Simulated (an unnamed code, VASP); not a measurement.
# Te2Mo in two plane-wave programs, part 3 of 3

Wanted: the spread between two codes on one cell, functional and k mesh. The cell is taken from a series of VASP runs on this material, whose earlier steps may have relaxed, scaled or displaced it; both programs get it as it stands.

VASP 6.6.1 and the unnamed code.

So far: Starting point; the unnamed code: zone-centre phonons, PBEsol; VASP: zone-centre phonons, PBEsol; Comparison.

### Step 5. VASP: relaxation of cell and atoms, r2SCAN

Level of this step: r2SCAN, no spin polarisation; plane waves and PAW (Te, Mo_sv) (VASP).

The relaxed volume is the usual yardstick between codes: its relative difference is about their pressure difference at one cell divided by the bulk modulus. The cell compared in this pair holds 161.01 Å³, against 148.00 Å³ for the pair before.

INCAR reads:

```
SYSTEM = Te2Mo
PREC = Accurate
ENCUT = 450
EDIFF = 1E-07
NELM = 100
ISMEAR = 0
SIGMA = 0.03
LREAL = .FALSE.
ALGO = Normal
METAGGA = R2SCAN
LASPH = .TRUE.
NBANDS = 32
LORBIT = 11
LWAVE = .FALSE.
LCHARG = .FALSE.
KPAR = 8
IBRION = 2
NSW = 50
ISIF = 3
EDIFFG = -0.002
```

POSCAR reads:

```
Te2Mo
1.0
    3.5628510211      0.0000000000      0.0000000000
   -1.7814255106      3.0855194942      0.0000000000
    0.0000000000      0.0000000000     14.6467078134
Te Mo
4 2
Direct
    0.6666666667      0.3333333333      0.3722915354
    0.3333333333      0.6666666667      0.8722915354
    0.6666666667      0.3333333333      0.1277084646
    0.3333333333      0.6666666667      0.6277084646
    0.6666666667      0.3333333333      0.7500000000
    0.3333333333      0.6666666667      0.2500000000
```

KPOINTS reads:

```
Automatic mesh
0
Gamma
8 8 2
0 0 0
```

Potentials, in the order of the species: Te and Mo_sv (PBE family, release 64).

The run is started by

```
mpirun -np 8 vasp_std
```

Numbers of over 12 decimals in the logs are rounded to 6 here.

Output:

```text
[banner, memory and clock lines left out]
running    8 mpi-ranks, on    1 nodes
[...]
[... a notice as in an earlier step ...]

 [... a notice as in an earlier step ...]

 LDA part: xc-table for (None), standard interpolation
 POSCAR, INCAR and KPOINTS ok, starting setup
[...]
entering main loop
       N       E                     dE             d eps       ncg     rms          rms(c)
DAV:   1     0.234974669470E+03    0.23497E+03   -0.26220E+04  1560   0.133E+03
DAV:   2    -0.149943145136E+03   -0.38492E+03   -0.37513E+03  1624   0.324E+02
DAV:   3    -0.171032213113E+03   -0.21089E+02   -0.20732E+02  1600   0.643E+01
DAV:   4    -0.171547475159E+03   -0.51526E+00   -0.51304E+00  1592   0.102E+01
[...]
DAV:  15    -0.155662624846E+03    0.14048E-06   -0.27337E-06  1688   0.948E-03    0.443E-03
DAV:  16    -0.155662624959E+03   -0.11368E-06   -0.77961E-07  1424   0.414E-03    0.126E-03
DAV:  17    -0.155662624995E+03   -0.35281E-07   -0.23286E-08   912   0.955E-04
   1 F= -.15566262E+03 E0= -.15566262E+03  d E =-.155663E+03
[... from here on, the cycles between the ionic steps are left out ...]
   7 F= -.15566264E+03 E0= -.15566264E+03  d E =-.114113E-04
   8 F= -.15566264E+03 E0= -.15566264E+03  d E =-.115853E-04
   9 F= -.15566265E+03 E0= -.15566265E+03  d E =-.175810E-04
  10 F= -.15566270E+03 E0= -.15566270E+03  d E =-.616469E-04
  11 F= -.15566275E+03 E0= -.15566275E+03  d E =-.114221E-03
  12 F= -.15566272E+03 E0= -.15566272E+03  d E =-.816688E-04
  13 F= -.15566276E+03 E0= -.15566276E+03  d E =-.123667E-03
  14 F= -.15566258E+03 E0= -.15566258E+03  d E =0.184653E-03
  15 F= -.15566277E+03 E0= -.15566277E+03  d E =-.586844E-05
[...]
reached required accuracy - stopping structural energy minimisation
```

From OUTCAR (step 5):

```text
  Total       -0.0002242     -0.0002242      0.0118004      0.0000000     -0.0000000      0.0000000
  in kB       -0.0022225     -0.0022225      0.1169988      0.0000000     -0.0000000      0.0000000
  external PRESSURE =       0.0375179 kB  Pullay stress =       0.0000000 kB

 POSITION                                       TOTAL-FORCE (eV/Angst)
 -----------------------------------------------------------------------------------
      1.78163      1.02863      5.46515        -0.000000      0.000000      0.001616
     -0.00000      2.05725     12.81316         0.000000     -0.000000      0.001616
      1.78163      1.02863      1.88285        -0.000000      0.000000     -0.001616
     -0.00000      2.05725      9.23086         0.000000     -0.000000     -0.001616
      1.78163      1.02863     11.02201         0.000000      0.000000      0.000000
     -0.00000      2.05725      3.67400         0.000000     -0.000000      0.000000
 -----------------------------------------------------------------------------------
    total drift:                               -0.000000      0.000000     -0.000000

  FREE ENERGIE OF THE ION-ELECTRON SYSTEM (eV)
  ---------------------------------------------------
  free  energy   TOTEN  =      -155.6627661153 eV

  energy  without entropy=     -155.6627661153  energy(sigma->0) =     -155.66276612

 reached required accuracy - stopping structural energy minimisation

[... 1 part as in an earlier step ...]

[... 2 further parts left out ...]
[key lines of the parts left out:]
E-fermi :   7.1514
```

### Step 6. The unnamed code: relaxation of cell and atoms, r2SCAN

The same cell, functional, mesh and smearing now go to the unnamed code, which takes its cutoff from its data sets.

The cell is taken from a series of VASP runs on this material, whose earlier steps may have relaxed, scaled or displaced it; both programs get it as it stands.

input.yaml reads:

```yaml
crystal:
  lattice:
    - [3.5628510211, 0.0, 0.0]
    - [-1.7814255106, 3.0855194942, 0.0]
    - [0.0, 0.0, 14.6467078134]
  atoms:
    - { symbol: Te, position: [0.6666666667, 0.3333333333, 0.3722915354] }
    - { symbol: Te, position: [0.3333333333, 0.6666666667, 0.8722915354] }
    - { symbol: Te, position: [0.6666666667, 0.3333333333, 0.1277084646] }
    - { symbol: Te, position: [0.3333333333, 0.6666666667, 0.6277084646] }
    - { symbol: Mo, position: [0.6666666667, 0.3333333333, 0.75] }
    - { symbol: Mo, position: [0.3333333333, 0.6666666667, 0.25] }
hamiltonian:
  xc: r2scan
  pseudopotentials: { kind: paw }
kpoints:
  mp_grid: { grid: [8, 8, 2] }
scf:
  occupations: { method: gaussian, width: 0.03 }
relax:
  f_tol: 0.01
  max_steps: 60
  cell: { stress_tol: 0.05 }
output:
  forces: true
  stress: true
```

The run is started by

```
dft run input.yaml --threads 4 --pin off --max-ram 9216MiB --backend cpu --events-out ev --progress --plain --runs-dir out
```

Output:

```text
[...]
Crystal: 6 atoms, lattice volume = 161.015 Å³
Basis set: ecut = 500 eV, 4133 PW (Γ), exchange–correlation on 108×108×432 points (64 copies of the dense FFT grid, shifted against one another)
Bands: 56, of which v1, the nominal top of the filled ones, is band 46 counted from 1 (45 counted from 0)
Symmetry: 24 space group operations
[...]
k-points: 20 of 128
[...]
- [3.563660, 2.887411519088918e-11, 0.0]
    - [-1.781830, 3.086220, 0.0]
    - [0.0, 0.0, 14.735713]
  atoms:
    - { symbol: Te, position: [0.666667, 0.333333, 0.371445] }
    - { symbol: Te, position: [0.333333, 0.666667, 0.871445] }
    - { symbol: Te, position: [0.666667, 0.333333, 0.128555] }
    - { symbol: Te, position: [0.333333, 0.666667, 0.628555] }
    - { symbol: Mo, position: [0.666667, 0.333333, 0.750000] }
    - { symbol: Mo, position: [0.333333, 0.666667, 0.25] }
[key lines of the parts left out:]
SCF converged after 5 iterations
Free energy (F): -37916.304673 eV
Fermi energy:    11.510338 eV
P = ⅓ Tr σ = -0.0023 GPa (-0.023 kbar)
```

Elapsed: 28 s, on 4 threads of Arm Neoverse V1, shared host; peak memory 0.94 GiB; 1.8 min of CPU time.

### Step 7. Differences

What differs besides the data sets and the points named for the pairs above, as far as they apply: VASP keeps PBE cores, the unnamed code makes them for the functional; both relaxations stop at a tolerance, which leaves soft axes loose, and VASP keeps its plane-wave basis; the cutoff is 500 eV in the unnamed code and 450 eV in VASP; the unnamed code adds a Pulay correction to the stress that steers its cell, VASP none. Total energies have different zeros and are not compared.

The two programs side by side:

```tsv
quantity	unnamed code	VASP	difference
volume (Å³)	162.07	161.59	+0.29 %
edge a after relaxation, in the typed setting (Å)	3.564	3.563	+0.01 %
edge c after relaxation, in the typed setting (Å)	14.736	14.696	+0.27 %
```

The walks stopped with 0.00 GPa left in the unnamed code and 0.00 GPa in VASP; each walk ends within a tolerance, so the volume difference is uncertain by about these residues over the bulk modulus, most in soft cells.

### Step 8. Results

```json
{
  "r.m.s. difference of the optical zone-centre modes, each program's sorted by frequency (zone-centre phonons, PBEsol)": "0.42 cm⁻¹",
  "difference in volume (relaxation of cell and atoms, r2SCAN)": "0.29 %"
}
```

What this shows: The difference in volume is 0.29 % (relaxation of cell and atoms, r2SCAN), within the 1.2 % picked in this series as the mark of a large difference, as far as the stopping tolerances let one tell. How closely two codes agree says nothing of how well the functional describes the real material.

[Lines on the potential files, build, host, timing and source positions are cut from VASP's logs without a mark.]

[Logs are printed without paths, hosts, clocks, repeated set-up lines and the standing remarks that a program may print on its own settings, such as how far it seeks lower states.]

[Hosts, paths, dates, database ids (printed as entryN), source tags and the programs' standing remarks are cut or masked in the printed files.]
